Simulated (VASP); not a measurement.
# CmSe2 under several levels and settings, part 2 of 3

Aim: see what CmSe2 gives as the level of theory, the job and the settings change. The start is a cell from a database of measured crystal structures.

VASP 6.6.1, plane waves and PAW; the level of theory is named at each step.

Still holding for the runs below: This run has no spin polarisation, although Cm can carry a moment. The k-mesh is coarse for a metal. DFT+U on an f shell has many metastable occupations, and no search among them was made.

So far. Step 2 (Reference run): The pressure is 1.73 GPa and the largest force 0.314 eV/Å, so the cell is not at a minimum at these settings.

## 3. Relaxing cell and atoms (r2SCAN + rVV10 + U, through ASE) (continued)

Level of this step: r2SCAN with rVV10, DFT+U (Cm f 8 eV), no spin polarisation; plane waves and PAW (Cm, Se) (VASP).

vasp.out:

```text
[banner, memory and clock lines left out]
running    2 mpi-ranks, on    1 nodes
 distrk:  each k-point on    1 cores,    2 groups
 distr:  one band on    1 cores,    1 groups

 POSCAR found type information on POSCAR CmSe
 POSCAR found :  2 types and       6 ions
|                                                                             |
|               ----> ADVICE to this user running VASP <----                  |
|                                                                             |
|     You have switched on vdW-DFT.                                           |
|     This routine was written and supplied by Jiri Klimes. We recommend      |
|     that you carefully read and cite the following publications:            |
|       J. Klimes, D.R. Bowler, A. Michelides                                 |
|          J. Phys.: Cond Matt. 22 022201 (2010)                              |
|       J. Klimes, D.R. Bowler, A. Michelides                                 |
|          Phys. Rev. B. 83, 195131 (2011)                                    |
|     and references therein.                                                 |
|                                                                             |

|                                                                             |
|               ----> ADVICE to this user running VASP <----                  |
|                                                                             |
|     You enforced a specific xc type in the INCAR file but a different       |
|     [... a line on the potential file left out ...]
|     I HOPE YOU KNOW WHAT YOU ARE DOING!                                     |
|                                                                             |

 LDA part: xc-table for (None), standard interpolation
 POSCAR, INCAR and KPOINTS ok, starting setup
 FFT: planning ... GRIDC
 FFT: planning ... GRID_SOFT
 FFT: planning ... GRID
 WAVECAR not read
 entering main loop
       N       E                     dE             d eps       ncg     rms          rms(c)
Total rVV10 correction in eV:      1.2881903    70.6349846
Total rVV10 correction in eV:      1.2881903    70.6349846
DAV:   1     0.325568636528E+03    0.32557E+03   -0.23589E+04  1480   0.160E+03
DAV:   2    -0.140282402009E+03   -0.46585E+03   -0.45323E+03  1815   0.378E+02
DAV:   3    -0.230259526970E+03   -0.89977E+02   -0.86732E+02  1661   0.159E+02
DAV:   4    -0.239768096596E+03   -0.95086E+01   -0.93838E+01  2461   0.455E+01
DAV:   5    -0.240140162586E+03   -0.37207E+00   -0.37025E+00  2469   0.826E+00    0.530E+01
Total rVV10 correction in eV:      1.4060904    70.6349856
Total rVV10 correction in eV:      1.4060904    70.6349856
DAV:   6    -0.347764415963E+03   -0.10762E+03   -0.14963E+03  2478   0.268E+02    0.168E+02
Total rVV10 correction in eV:      1.3734175    70.6349859
Total rVV10 correction in eV:      1.3734175    70.6349859
DAV:   7    -0.301902457114E+03    0.45862E+02   -0.17402E+02  2420   0.829E+01    0.116E+02
Total rVV10 correction in eV:      1.3499118    70.6349860
Total rVV10 correction in eV:      1.3499118    70.6349860
DAV:   8    -0.209649869182E+03    0.92253E+02   -0.66004E+02  2209   0.858E+01    0.495E+01
Total rVV10 correction in eV:      1.3632082    70.6349858
Total rVV10 correction in eV:      1.3632082    70.6349858
DAV:   9    -0.217537998944E+03   -0.78881E+01   -0.46466E+01  1564   0.322E+01    0.271E+01
Total rVV10 correction in eV:      1.3773332    70.6349858
Total rVV10 correction in eV:      1.3773332    70.6349858
DAV:  10    -0.226105320247E+03   -0.85673E+01   -0.13884E+01  2830   0.245E+01    0.243E+01
Total rVV10 correction in eV:      1.3914039    70.6349860
Total rVV10 correction in eV:      1.3914039    70.6349860
DAV:  11    -0.236645375546E+03   -0.10540E+02   -0.58825E+00  2612   0.294E+01    0.188E+01
Total rVV10 correction in eV:      1.3988425    70.6349859
Total rVV10 correction in eV:      1.3988425    70.6349859
DAV:  12    -0.242587796470E+03   -0.59424E+01   -0.45145E+00  2451   0.215E+01    0.148E+01
Total rVV10 correction in eV:      1.4008613    70.6349859
Total rVV10 correction in eV:      1.4008613    70.6349859
DAV:  13    -0.242801362995E+03   -0.21357E+00   -0.16250E+00  2264   0.987E+00    0.112E+01
Total rVV10 correction in eV:      1.3950924    70.6349859
Total rVV10 correction in eV:      1.3950924    70.6349859
DAV:  14    -0.242041197543E+03    0.76017E+00   -0.63177E-01  2544   0.868E+00    0.786E+00
Total rVV10 correction in eV:      1.3913097    70.6349859
Total rVV10 correction in eV:      1.3913097    70.6349859
DAV:  15    -0.241174103157E+03    0.86709E+00   -0.90557E-01  2368   0.115E+01    0.550E+00
Total rVV10 correction in eV:      1.3906361    70.6349859
Total rVV10 correction in eV:      1.3906361    70.6349859
DAV:  16    -0.241561417340E+03   -0.38731E+00   -0.29112E-01  1986   0.653E+00    0.572E+00
Total rVV10 correction in eV:      1.3926053    70.6349859
Total rVV10 correction in eV:      1.3926053    70.6349859
DAV:  17    -0.241368242158E+03    0.19318E+00   -0.83246E-02  1923   0.346E+00    0.529E+00
Total rVV10 correction in eV:      1.4032739    70.6349859
Total rVV10 correction in eV:      1.4032739    70.6349859
DAV:  18    -0.240528004941E+03    0.84024E+00   -0.15685E+00  2187   0.156E+01    0.364E+00
Total rVV10 correction in eV:      1.4105721    70.6349859
Total rVV10 correction in eV:      1.4105721    70.6349859
DAV:  19    -0.240377470696E+03    0.15053E+00   -0.17661E+00  2766   0.104E+01    0.498E+00
Total rVV10 correction in eV:      1.4108322    70.6349860
Total rVV10 correction in eV:      1.4108322    70.6349860
DAV:  20    -0.240390571888E+03   -0.13101E-01   -0.14227E-01  1772   0.197E+00    0.544E+00
Total rVV10 correction in eV:      1.4105729    70.6349860
Total rVV10 correction in eV:      1.4105729    70.6349860
DAV:  21    -0.240392953804E+03   -0.23819E-02   -0.62498E-03  2872   0.508E-01    0.574E+00
Total rVV10 correction in eV:      1.4106266    70.6349860
Total rVV10 correction in eV:      1.4106266    70.6349860
DAV:  22    -0.240391187944E+03    0.17659E-02   -0.78720E-03  2475   0.950E-01    0.620E+00
Total rVV10 correction in eV:      1.4135323    70.6349860
Total rVV10 correction in eV:      1.4135323    70.6349860
DAV:  23    -0.240390477453E+03    0.71049E-03   -0.67411E-02  2232   0.352E+00    0.499E+00
Total rVV10 correction in eV:      1.4203923    70.6349860
Total rVV10 correction in eV:      1.4203923    70.6349860
DAV:  24    -0.240426989168E+03   -0.36512E-01   -0.55874E-01  2608   0.443E+00    0.286E+00
Total rVV10 correction in eV:      1.4209004    70.6349860
Total rVV10 correction in eV:      1.4209004    70.6349860
[...]
Total rVV10 correction in eV:      1.4261960    70.6349860
Total rVV10 correction in eV:      1.4261960    70.6349860
DAV:  49    -0.240460521835E+03   -0.11209E-04   -0.11793E-05  2136   0.297E-02    0.159E-01
Total rVV10 correction in eV:      1.4262096    70.6349860
Total rVV10 correction in eV:      1.4262096    70.6349860
DAV:  50    -0.240460503410E+03    0.18425E-04   -0.18543E-05  1947   0.546E-02    0.126E-01
Total rVV10 correction in eV:      1.4260947    70.6349860
Total rVV10 correction in eV:      1.4260947    70.6349860
DAV:  51    -0.240460531982E+03   -0.28571E-04   -0.19723E-04  1992   0.791E-02    0.158E-01
Total rVV10 correction in eV:      1.4260965    70.6349860
Total rVV10 correction in eV:      1.4260965    70.6349860
DAV:  52    -0.240460539846E+03   -0.78648E-05   -0.25018E-05  2107   0.572E-02    0.164E-01
Total rVV10 correction in eV:      1.4261268    70.6349860
Total rVV10 correction in eV:      1.4261268    70.6349860
DAV:  53    -0.240460544999E+03   -0.51522E-05   -0.15577E-05  2168   0.298E-02    0.166E-01
Total rVV10 correction in eV:      1.4261365    70.6349860
Total rVV10 correction in eV:      1.4261365    70.6349860
DAV:  54    -0.240460545433E+03   -0.43468E-06   -0.24335E-06  1160   0.119E-02
Total rVV10 correction in eV:      1.4264056    70.6349860
Total rVV10 correction in eV:      1.4264056    70.6349860
Total rVV10 correction in eV:      1.4261426    70.6349860
Total rVV10 correction in eV:      1.4261426    70.6349860
   1 F= -.24046055E+03 E0= -.24043325E+03  d E =-.240461E+03
 curvature:   0.00 expect dE= 0.000E+00 dE for cont linesearch  0.000E+00
 trial: gam= 0.00000 g(F)=  0.150E+00 g(S)=  0.106E+00 ort = 0.000E+00 (trialstep = 0.100E+01)
 search vector abs. value=  0.256E+00
 bond charge predicted
       N       E                     dE             d eps       ncg     rms          rms(c)
Total rVV10 correction in eV:      1.4218200    70.6349860
Total rVV10 correction in eV:      1.4218200    70.6349860
DAV:   1    -0.241113727531E+03   -0.65318E+00   -0.75756E+01  1980   0.793E+01    0.934E+00
Total rVV10 correction in eV:      1.4435604    70.6349864
Total rVV10 correction in eV:      1.4435604    70.6349864
DAV:   2    -0.241253346022E+03   -0.13962E+00   -0.24259E+01  1895   0.505E+01    0.610E+00
Total rVV10 correction in eV:      1.4404124    70.6349861
Total rVV10 correction in eV:      1.4404124    70.6349861
DAV:   3    -0.240691394289E+03    0.56195E+00   -0.95401E+00  2149   0.297E+01    0.540E+00
Total rVV10 correction in eV:      1.4458019    70.6349863
Total rVV10 correction in eV:      1.4458019    70.6349863
DAV:   4    -0.240654150087E+03    0.37244E-01   -0.96093E-01  2180   0.727E+00    0.241E+00
Total rVV10 correction in eV:      1.4489254    70.6349863
Total rVV10 correction in eV:      1.4489254    70.6349863
DAV:   5    -0.240616394791E+03    0.37755E-01   -0.35665E-01  2824   0.410E+00    0.111E+00
Total rVV10 correction in eV:      1.4513011    70.6349863
Total rVV10 correction in eV:      1.4513011    70.6349863
DAV:   6    -0.240630808111E+03   -0.14413E-01   -0.99937E-02  2528   0.153E+00    0.967E-01
Total rVV10 correction in eV:      1.4523526    70.6349863
Total rVV10 correction in eV:      1.4523526    70.6349863
DAV:   7    -0.240635931821E+03   -0.51237E-02   -0.23116E-02  2670   0.977E-01    0.805E-01
Total rVV10 correction in eV:      1.4540268    70.6349863
Total rVV10 correction in eV:      1.4540268    70.6349863
DAV:   8    -0.240640539670E+03   -0.46078E-02   -0.15429E-02  2648   0.709E-01    0.173E-01
Total rVV10 correction in eV:      1.4545457    70.6349863
Total rVV10 correction in eV:      1.4545457    70.6349863
DAV:   9    -0.240640730343E+03   -0.19067E-03   -0.37159E-03  2627   0.385E-01    0.124E-01
Total rVV10 correction in eV:      1.4545668    70.6349863
Total rVV10 correction in eV:      1.4545668    70.6349863
DAV:  10    -0.240640784046E+03   -0.53703E-04   -0.77521E-04  2256   0.200E-01    0.993E-02
Total rVV10 correction in eV:      1.4545949    70.6349863
Total rVV10 correction in eV:      1.4545949    70.6349863
DAV:  11    -0.240640816980E+03   -0.32934E-04   -0.22111E-04  2504   0.757E-02    0.285E-02
Total rVV10 correction in eV:      1.4546054    70.6349863
Total rVV10 correction in eV:      1.4546054    70.6349863
DAV:  12    -0.240640826363E+03   -0.93830E-05   -0.39063E-05  2624   0.436E-02    0.151E-02
Total rVV10 correction in eV:      1.4546057    70.6349863
Total rVV10 correction in eV:      1.4546057    70.6349863
DAV:  13    -0.240640826315E+03    0.48448E-07   -0.15920E-05  2643   0.383E-02    0.112E-02
Total rVV10 correction in eV:      1.4546166    70.6349863
Total rVV10 correction in eV:      1.4546166    70.6349863
DAV:  14    -0.240640828271E+03   -0.19566E-05   -0.16405E-05  2424   0.421E-02    0.113E-02
Total rVV10 correction in eV:      1.4546365    70.6349863
Total rVV10 correction in eV:      1.4546365    70.6349863
DAV:  15    -0.240640829125E+03   -0.85402E-06   -0.41728E-06  1374   0.131E-02
Total rVV10 correction in eV:      1.4546694    70.6349863
Total rVV10 correction in eV:      1.4546694    70.6349863
Total rVV10 correction in eV:      1.4546404    70.6349863
Total rVV10 correction in eV:      1.4546404    70.6349863
   2 F= -.24064083E+03 E0= -.24061942E+03  d E =-.180284E+00
[... from here on, the cycles between the ionic steps are left out ...]
   3 F= -.24068427E+03 E0= -.24066434E+03  d E =-.223721E+00
   4 F= -.24071094E+03 E0= -.24069222E+03  d E =-.266706E-01
   5 F= -.24071409E+03 E0= -.24069513E+03  d E =-.298200E-01
   6 F= -.24072495E+03 E0= -.24070689E+03  d E =-.108653E-01
   7 F= -.24072595E+03 E0= -.24070823E+03  d E =-.118593E-01
   8 F= -.24072654E+03 E0= -.24070880E+03  d E =-.598057E-03
   9 F= -.24072655E+03 E0= -.24070881E+03  d E =-.602446E-03
  10 F= -.24072688E+03 E0= -.24070915E+03  d E =-.333561E-03
  11 F= -.24072691E+03 E0= -.24070917E+03  d E =-.362165E-03
  12 F= -.24072689E+03 E0= -.24070915E+03  d E =-.339817E-03
  13 F= -.24072691E+03 E0= -.24070917E+03  d E =-.366428E-03
  14 F= -.24072699E+03 E0= -.24070930E+03  d E =-.755462E-04
 trial-energy change:   -0.000076  1 .order   -0.000073   -0.000105   -0.000041
 step:   2.0697(harm=  2.0697)  dis= 0.00208  next Energy=  -240.727001 (dE=-0.861E-04)
 bond charge predicted
       N       E                     dE             d eps       ncg     rms          rms(c)
Total rVV10 correction in eV:      1.4564634    70.6349863
Total rVV10 correction in eV:      1.4564634    70.6349863
DAV:   1    -0.240726987566E+03    0.22725E-05   -0.12020E-02  1805   0.108E+00    0.123E-01
Total rVV10 correction in eV:      1.4565027    70.6349862
Total rVV10 correction in eV:      1.4565027    70.6349862
DAV:   2    -0.240727026344E+03   -0.38778E-04   -0.17645E-03  1861   0.291E-01    0.452E-02
Total rVV10 correction in eV:      1.4564628    70.6349862
Total rVV10 correction in eV:      1.4564628    70.6349862
DAV:   3    -0.240727011779E+03    0.14565E-04   -0.31865E-04  2123   0.201E-01    0.443E-02
Total rVV10 correction in eV:      1.4564852    70.6349862
Total rVV10 correction in eV:      1.4564852    70.6349862
DAV:   4    -0.240727006206E+03    0.55731E-05   -0.80691E-05  2048   0.874E-02    0.214E-02
Total rVV10 correction in eV:      1.4564827    70.6349862
Total rVV10 correction in eV:      1.4564827    70.6349862
DAV:   5    -0.240727003446E+03    0.27600E-05   -0.23407E-05  2280   0.348E-02    0.142E-02
Total rVV10 correction in eV:      1.4564810    70.6349862
Total rVV10 correction in eV:      1.4564810    70.6349862
DAV:   6    -0.240727003439E+03    0.65011E-08   -0.88023E-06  1704   0.198E-02
Total rVV10 correction in eV:      1.4564748    70.6349862
Total rVV10 correction in eV:      1.4564748    70.6349862
Total rVV10 correction in eV:      1.4564810    70.6349862
Total rVV10 correction in eV:      1.4564810    70.6349862
  15 F= -.24072700E+03 E0= -.24070935E+03  d E =-.889403E-04
 curvature:  -1.57 expect dE=-0.758E-05 dE for cont linesearch -0.102E-06
 trial: gam=-0.02494 g(F)=  0.314E-05 g(S)=  0.170E-05 ort = 0.286E-05 (trialstep = 0.143E+01)
 search vector abs. value=  0.477E-05
 reached required accuracy - stopping structural energy minimisation
```

Measured cost of the runs behind these results (VASP, CmSe2, 6 atoms, cutoff 400 eV), all on 2 MPI ranks of AMD EPYC 7R43 (Zen 3), shared host:

| run | level | k-mesh | wall time |
| --- | --- | --- | --- |
| SCF | PBE, spin-polarised | 7×7×4 | 4.9 min |
| whole script (driven by ASE) | r2SCAN+U+rVV10 | 6×6×3 | 51 min |

(Part 2 of 3 ends here.)

[Lines on the potential files, build, host, timing and source positions are cut from VASP's logs without a mark.]

[Logs are printed without paths, hosts, clocks, repeated set-up lines and the standing remarks that a program may print on its own settings, such as how far it seeks lower states.]

[Hosts, paths, dates, database ids (printed as entryN), source tags and the programs' standing remarks are cut or masked in the printed files.]

[A measured line is paired with the nearest computed mode of its activity, which favours agreement.]

[In band tables of VASP the shares of atoms and orbitals are scaled to a sum of 1 inside the atoms' spheres.]
